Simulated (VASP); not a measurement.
# LuCl3 (I4/mmm) in VASP: further runs

LuCl3 is run at these levels: PBE; tasks: single point, relaxation of cell and atoms.

Everything below comes from runs of VASP 6.6.1. Logs are shortened: lines on timing, memory, paths and dates and some standing lists are left out, and cuts for length are marked.

### 1 The cell of the first run

Symmetry: I4/mmm, No. 139, tetragonal system. The conventional cell has a = 4.518 Å, b = 4.518 Å, c = 7.905 Å, α = 90.00°, β = 90.00°, γ = 90.00°. Within 4.0 Å of Lu (site symmetry 4/mmm) lie 14 Cl at 3.00 to 3.95 Å. Within 4.0 Å of Cl (site symmetry -4m2) lie 4 Lu at 3.00 Å and 10 Cl at 3.00 to 3.95 Å. Within 4.0 Å of Cl (site symmetry 4/mmm) lie 8 Cl at 3.00 Å and 6 Lu at 3.19 to 3.95 Å.

The cell was generated, and may not be a known phase.

### 2 Single point, PBE

The input, INCAR:

```
SYSTEM = LuCl3
  ALGO = Normal
  EDIFF = 1E-6
  ENCUT = 520
  GGA = PE
  ISIF = 2
  ISMEAR = 0
  LASPH = .True.
  LCHARG = .True.
  LELF = .True.
  LREAL = .False.
  LVHAR = .True.
  LWAVE = .False.
  NBANDS = 31
  NELM = 100
  PREC = Accurate
  SIGMA = 0.02
```

The input, KPOINTS:

```
k-points
0
Gamma
  8 8 8
  0 0 0
```

The input, POSCAR:

```
LuCl3
1.0
   -2.2588651892      2.2588651892      3.9527464223
    2.2588651892     -2.2588651892      3.9527464223
    2.2588651892      2.2588651892     -3.9527464223
Lu Cl
1 3
Direct
    0.0000000000      0.0000000000      0.0000000000
    0.7500000000      0.2500000000      0.5000000000
    0.2500000000      0.7500000000      0.5000000000
    0.5000000000      0.5000000000      0.0000000000
```

Potentials or basis: VASP PAW PBE potentials, release 64 (Lu, Cl).

Command:

```sh
> cat potpaw_PBE.64/Lu/POTCAR potpaw_PBE.64/Cl/POTCAR > POTCAR
> mpirun -np 1 vasp_std > vasp.out
```

OUTCAR:

```text
SYSTEM = LuCl3
   EDIFF = 1E-6
   ENCUT = 520
   GGA = PE
   ISIF = 2
   ISMEAR = 0
   LASPH = .True.
   LREAL = .False.
   NELM = 100
   PREC = Accurate

 ion  position               nearest neighbor table
   1  0.000  0.000  0.000-   2 3.00   3 3.00   2 3.00   3 3.00   2 3.00   3 3.00   2 3.00   3 3.00
                             4 3.19   4 3.19   4 3.19   4 3.19
   2  0.750  0.250  0.500-   1 3.00   1 3.00   1 3.00   1 3.00
   3  0.250  0.750  0.500-   1 3.00   1 3.00   1 3.00   1 3.00
   4  0.500  0.500  0.000-   1 3.19   1 3.19   1 3.19   1 3.19

  LATTYP: Found a body centered tetragonal cell.
 ALAT       =     4.5177303784
 C/A-ratio  =     1.7498815074

  Lattice vectors:

 A1 = (  -2.2588651892,   2.2588651892,   3.9527464223)
 A2 = (   2.2588651892,  -2.2588651892,   3.9527464223)
 A3 = (   2.2588651892,   2.2588651892,  -3.9527464223)

Analysis of symmetry for initial positions (statically):
=====================================================================
 Subroutine PRICEL returns:
 Original cell was already a primitive cell.

 Routine SETGRP: Setting up the symmetry group for a
 body centered tetragonal supercell.

 Subroutine GETGRP returns: Found 16 space group operations
 (whereof 16 operations were pure point group operations)
 out of a pool of 16 trial point group operations.

The static configuration has the point symmetry D_4h.

Analysis of symmetry for dynamics (positions and initial velocities):
=====================================================================
 Subroutine PRICEL returns:
 Original cell was already a primitive cell.

 Routine SETGRP: Setting up the symmetry group for a
 body centered tetragonal supercell.

 Subroutine GETGRP returns: Found 16 space group operations
 (whereof 16 operations were pure point group operations)
 out of a pool of 16 trial point group operations.

The dynamic configuration has the point symmetry D_4h.

 Subroutine INISYM returns: Found 16 space group operations
 (whereof 16 operations are pure point group operations),
 and found     1 'primitive' translations

----------------------------------------------------------------------------------------

                                     Primitive cell

  volume of cell :      80.6751

  direct lattice vectors                    reciprocal lattice vectors
    -2.258865189  2.258865189  3.952746422     0.000000000  0.221350084  0.126494327
     2.258865189 -2.258865189  3.952746422     0.221350084  0.000000000  0.126494327
     2.258865189  2.258865189 -3.952746422     0.221350084  0.221350084  0.000000000

  length of vectors
     5.082238499  5.082238499  5.082238499     0.254944454  0.254944454  0.313036291

  position of ions in fractional coordinates (direct lattice)
     0.000000000  0.000000000  0.000000000
     0.750000000  0.250000000  0.500000000
     0.250000000  0.750000000  0.500000000
     0.500000000  0.500000000  0.000000000

  ion indices of the primitive-cell ions
   primitive index   ion index
                 1           1
                 2           2
                 3           3
                 4           4

----------------------------------------------------------------------------------------

 KPOINTS: k-points

Automatic generation of k-mesh.
 Grid dimensions read from file:
 generate k-points for:    8    8    8

 Generating k-lattice:

  Cartesian coordinates                     Fractional coordinates (reciprocal lattice)
     0.000000000  0.027668761  0.015811791     0.125000000  0.000000000  0.000000000
     0.027668761  0.000000000  0.015811791     0.000000000  0.125000000  0.000000000
     0.027668761  0.027668761  0.000000000     0.000000000  0.000000000  0.125000000

  Length of vectors
     0.031868057  0.031868057  0.039129536

  Shift w.r.t. Gamma in fractional coordinates (k-lattice)
     0.000000000  0.000000000  0.000000000

 Subroutine IBZKPT returns following result:
 ===========================================

 Found     59 irreducible k-points:

 Following reciprocal coordinates:
            Coordinates               Weight
  0.000000  0.000000  0.000000      1.000000
  0.125000 -0.000000  0.000000      8.000000
  0.250000 -0.000000  0.000000      8.000000
  0.375000 -0.000000  0.000000      8.000000
  0.500000 -0.000000  0.000000      4.000000
  0.125000  0.125000  0.000000      8.000000
[... 16 lines left out ...]
  0.250000  0.125000  0.125000     16.000000
  0.375000  0.125000  0.125000      8.000000
 [... further k-points ...]
   k-points           NKPTS =     59   k-points in BZ     NKDIM =     59   number of bands    NBANDS=     31
   number of dos      NEDOS =    301   number of ions     NIONS =      4
   total plane-waves  NPLWV =  64000
   dimension x,y,z NGX =    40 NGY =   40 NGZ =   40
   dimension x,y,z NGXF=    80 NGYF=   80 NGZF=   80
   ions per type =               1   3
   NGX,Y,Z   is equivalent  to a cutoff of  13.08, 13.08, 13.08 a.u.
   NGXF,Y,Z  is equivalent  to a cutoff of  26.17, 26.17, 26.17 a.u.
 SYSTEM =  LuCl3
   PREC   = accura    normal or accurate (medium, high low for compatibility)
   ISTART =      0    job   : 0-new  1-cont  2-samecut
   ICHARG =      2    charge: 1-file 2-atom 10-const
   ISPIN  =      1    spin polarized calculation?
   LNONCOLLINEAR =      F non collinear calculations
   LSORBIT =      F    spin-orbit coupling
   LASPH  =      T    aspherical Exc in radial PAW
   ENCUT  =  520.0 eV  38.22 Ry    6.18 a.u.   9.45  9.45  9.45*2*pi/ulx,y,z
   NELM   =    100;   NELMIN=  2; NELMDL= -5     # of ELM steps
   EDIFF  = 0.1E-05   stopping-criterion for ELM
   LREAL  =      F    real-space projection
   EDIFFG = 0.1E-04   stopping-criterion for IOM
   NSW    =      0    number of steps for IOM
   IBRION =     -1    ionic relax: 0-MD 1-quasi-New 2-CG
   NFREE  =      0    steps in history (QN), initial steepest desc. (CG)
   ISIF   =      2    stress and relaxation
   ISYM   =      2    0-nonsym 1-usesym 2-fastsym
   POTIM  = 0.5000    time-step for ionic-motion
   TEBEG  =    0.0;   TEEND  =   0.0 temperature during run
   PSTRESS=    0.0 pullay stress
   NELECT =      46.0000    total number of electrons
   NUPDOWN=      -1.0000    fix difference up-down
   EMIN   =  10.00;   EMAX   =-10.00  energy-range for DOS
   EFERMI =   0.00;   METHOD = LEGACY
   ISMEAR =     0;   SIGMA  =   0.02  broadening in eV -4-tet -1-fermi 0-gaus
   EFERMI_NEDOS =   21; number of points for ismear=-14 and -15
   IALGO  =     38    algorithm
   IMIX   =      4    mixing-type and parameters
     AMIX     =   0.40;   BMIX     =  1.00
     AMIX_MAG =   1.60;   BMIX_MAG =  1.00
  volume/ion in A,a.u.               =      20.17       136.11
  Fermi-wavevector in a.u.,A,eV,Ry     =   1.357524  2.565349 25.073796  1.842872
  Thomas-Fermi vector in A             =   2.484435
   LORBIT       =      0    0 simple, 1 ext, 2 COOP (PROOUT), +10 PAW based schemes
   GGA     = PE    functional components
   LHFCALC =     F    Hartree Fock is set to
   AEXX    =    0.0000 exact exchange contribution
   IVDW    =     0    specifies the selected vdW correction
   LEPSILON=     F    determine dielectric tensor
   LRPA    =     F    only Hartree local field effects (RPA)
 non-spin polarized calculation
 Gauss-broadening in eV      SIGMA  =   0.02
  energy-cutoff  :      520.00
  volume of cell :       80.68
 maximum number of plane-waves:      2203
 NGX is ok and might be reduce to    40
   NGX = 19   NGY = 19   NGZ = 19

 number of electron      45.9999991 magnetization

 Free energy of the ion-electron system (eV)
  ---------------------------------------------------
  ext. energy  EPLUGINS =         0.00000000
  ---------------------------------------------------
  free energy    TOTEN  =       -16.07591922 eV

  energy without entropy =      -16.07591922  energy(sigma->0) =      -16.07591922

 E-fermi :   3.6296     XC(G=0): -10.4583

 val. band max:        3.5466682317   @ k =   0.5000   0.5000   0.0000
 cond. band min:       5.6082226013   @ k =   0.0000   0.0000   0.0000
 fundamental gap:      2.0615543696
 Fermi energy:         3.6295804848

 k-point     1 :       0.0000    0.0000    0.0000
  band No.  band energies     occupation
      1     -53.2758      2.00000
      2     -23.8336      2.00000
      3     -23.8336      2.00000
      4     -23.8097      2.00000
      5     -12.0838      2.00000
      6     -10.2335      2.00000
[... 23 lines left out ...]
     30      11.3379      0.00000
     31      13.1383      0.00000

 k-point     2 :       0.1250   -0.0000    0.0000
  band No.  band energies     occupation
      1     -53.2757      2.00000
      2     -23.8363      2.00000
      3     -23.8336      2.00000
      4     -23.8103      2.00000
      5     -12.0005      2.00000
      6     -10.2884      2.00000
[... 23 lines left out ...]
     30      11.3016      0.00000
     31      12.8838      0.00000

 k-point     3 :       0.2500   -0.0000    0.0000
  band No.  band energies     occupation
      1     -53.2757      2.00000
      2     -23.8429      2.00000
      3     -23.8335      2.00000
      4     -23.8116      2.00000
      5     -11.7671      2.00000
      6     -10.4436      2.00000
[... 23 lines left out ...]
     30      11.5814      0.00000
     31      12.2984      0.00000

 k-point     4 :       0.3750   -0.0000    0.0000
  band No.  band energies     occupation
      1     -53.2756      2.00000
      2     -23.8495      2.00000
      3     -23.8335      2.00000
      4     -23.8128      2.00000
      5     -11.4324      2.00000
      6     -10.6913      2.00000
[... 635 lines left out ...]
     30      10.8215      0.00000
     31      12.2815      0.00000

 k-point    23 :       0.2500    0.1250    0.1250
  band No.  band energies     occupation
      1     -53.2755      2.00000
      2     -23.8484      2.00000
      3     -23.8414      2.00000
      4     -23.8118      2.00000
      5     -11.2659      2.00000
      6     -10.7087      2.00000
[... 23 lines left out ...]
     30      11.3670      0.00000
     31      13.0000      0.00000

 k-point    24 :       0.3750    0.1250    0.1250
  band No.  band energies     occupation
      1     -53.2755      2.00000
      2     -23.8508      2.00000
      3     -23.8414      2.00000
      4     -23.8120      2.00000
      5     -11.0148      2.00000
      6     -10.8964      2.00000
[... 23 lines left out ...]
     30      11.9295      0.00000
     31      12.8348      0.00000

 [... further k-points ...]

------------------------ aborting loop because EDIFF is reached ----------------------------------------

  FORCE on cell =-STRESS in cart. coord.  units (eV):
  Direction    XX          YY          ZZ          XY          YZ          ZX
  --------------------------------------------------------------------------------------
  -------------------------------------------------------------------------------------
  Total        0.0055019      0.0055019      0.0224825      0.0000000     -0.0000000      0.0000000
  in kB        0.1092657      0.1092657      0.4464937      0.0000000     -0.0000000      0.0000000
  external PRESSURE =       0.2216750 kB  Pullay stress =       0.0000000 kB

 VOLUME and BASIS-vectors are now :
 -----------------------------------------------------------------------------
  energy-cutoff  :      520.00
  volume of cell :       80.68
      direct lattice vectors                 reciprocal lattice vectors
    -2.258865189  2.258865189  3.952746422     0.000000000  0.221350084  0.126494327
     2.258865189 -2.258865189  3.952746422     0.221350084  0.000000000  0.126494327
     2.258865189  2.258865189 -3.952746422     0.221350084  0.221350084  0.000000000

 POSITION                                       TOTAL-FORCE (eV/Angst)
 -----------------------------------------------------------------------------------
      0.00000      0.00000      0.00000        -0.000000     -0.000000     -0.000000
      0.00000      2.25887      1.97637         0.000000      0.000000     -0.000000
      2.25887      0.00000      1.97637        -0.000000     -0.000000      0.000000
      0.00000      0.00000      3.95275        -0.000000     -0.000000     -0.000000
 -----------------------------------------------------------------------------------
    total drift:                               -0.000000     -0.000000      0.000000

  FREE ENERGIE OF THE ION-ELECTRON SYSTEM (eV)
  ---------------------------------------------------
  free  energy   TOTEN  =       -16.0759192238 eV

  energy  without entropy=      -16.0759192238  energy(sigma->0) =      -16.07591922
```

It took 2.2 min on 1 thread of Intel Xeon 6975P-C (Granite Rapids), shared host; peak memory 0.33 GiB.

What came out:

```
Free energy            : -16.0759 eV
Pressure               : 0.0 GPa
Band gap on the k mesh : 2.06 eV (least direct gap 2.53 eV)
```

Levels at points of the mesh, in eV from the valence-band top:
```tsv
k point	band 20	band 21	band 22	band 23	band 24	band 25	band 26	band 27
(0.00, 0.00, 0.00)	-2.61	-0.77	-0.77	-0.47	2.06	2.80	3.47	5.21
(0.50, 0.00, 0.00)	-2.45	-1.41	-0.95	-0.28	3.87	4.28	4.64	5.04
(0.50, 0.50, 0.00)	-1.09	-0.77	-0.33	0.00	2.85	3.57	3.88	4.44
(0.50, 0.50, 0.50)	-1.48	-1.30	-0.78	-0.78	2.59	2.81	3.27	3.66
```

Caveat: spin-orbit coupling is left out, which moves the levels of the heavy elements. A k mesh can miss the band edges.

### 3 Relaxation of cell and atoms, PBE

The input, INCAR:

```
PREC = Accurate
ENCUT = 600
EDIFF = 1E-7
ISMEAR = 0
SIGMA = 0.02
LREAL = False
LASPH = True
NELM = 100
ALGO = Normal
ISIF = 3
LWAVE = False
LCHARG = False
GGA = PE
IBRION = 2
NSW = 100
EDIFFG = -0.01
```

The input, KPOINTS:

```
Automatic mesh
0
Gamma
  8 8 8
```

The input, POSCAR:

```
LuCl3
1.0
   -2.2633536554      2.2633536554      3.9374721651
    2.2633536554     -2.2633536554      3.9374721651
    2.2633536554      2.2633536554     -3.9374721651
Lu Cl
1 3
Direct
    0.0000000000      0.0000000000      0.0000000000
    0.7500000000      0.2500000000      0.5000000000
    0.2500000000      0.7500000000      0.5000000000
    0.5000000000      0.5000000000      0.0000000000
```

Potentials or basis: VASP PAW PBE potentials, release 64 (Lu, Cl).

Command:

```sh
> cat potpaw_PBE.64/Lu/POTCAR potpaw_PBE.64/Cl/POTCAR > POTCAR
> mpirun -np 1 vasp_std > vasp.out
```

Wall time 12 min (1 thread of Intel Xeon 6975P-C (Granite Rapids), shared host); peak memory 0.39 GiB.

Results (log left out):

| Quantity | Value |
| --- | --- |
| Free energy | -16.0766 eV |
| Relaxed volume | 20.19 Å³/atom |
| Relaxed cell | a = 5.086 Å, b = 5.086 Å, c = 5.086 Å, α = 127.27°, β = 127.27°, γ = 77.81° |
| Space group after relaxing (to 0.1 Å) | I4/mmm (No. 139) |
| Energy gained by relaxing | 0.1 meV/atom |
| Ionic steps | 7 |
| Pressure after relaxing | 0.0 GPa |
| Band gap on the k mesh | 2.06 eV (least direct gap 2.52 eV) |

Step by step:
```tsv
step	energy change (eV)	largest force (eV/Å)	pressure (GPa)	volume (Å³)
1	0.0000	0.0000	0.09	80.68
2	-0.0001	0.0000	0.01	80.82
3	-0.0001	0.0000	-0.10	80.93
4	-0.0002	0.0000	-0.13	80.92
5	-0.0002	0.0000	-0.08	80.87
6	-0.0002	0.0000	-0.07	80.88
7	-0.0003	0.0000	0.02	80.75
```

Final structure:
```
Lu Cl
1.0
    -2.25857    2.25857    3.95759
     2.25857   -2.25857    3.95759
     2.25857    2.25857   -3.95759
Lu Cl
1 3
Direct
  0.00000 0.00000 0.00000
  0.75000 0.25000 0.50000
  0.25000 0.75000 0.50000
  0.50000 0.50000 0.00000
```

Levels at points of the mesh, in eV from the valence-band top:
| k point | band 20 | band 21 | band 22 | band 23 | band 24 | band 25 | band 26 | band 27 |
| --- | --- | --- | --- | --- | --- | --- | --- | --- |
| (0.00, 0.00, 0.00) | -2.60 | -0.77 | -0.77 | -0.46 | 2.06 | 2.80 | 3.47 | 5.20 |
| (0.50, 0.00, 0.00) | -2.44 | -1.41 | -0.96 | -0.28 | 3.87 | 4.28 | 4.64 | 5.04 |
| (0.50, 0.50, 0.00) | -1.08 | -0.76 | -0.33 | 0.00 | 2.85 | 3.57 | 3.88 | 4.44 |
| (0.50, 0.50, 0.50) | -1.47 | -1.29 | -0.78 | -0.78 | 2.58 | 2.82 | 3.27 | 3.66 |

Caveat: spin-orbit coupling is left out, which moves the levels of the heavy elements.

[end of part 1 of 2]
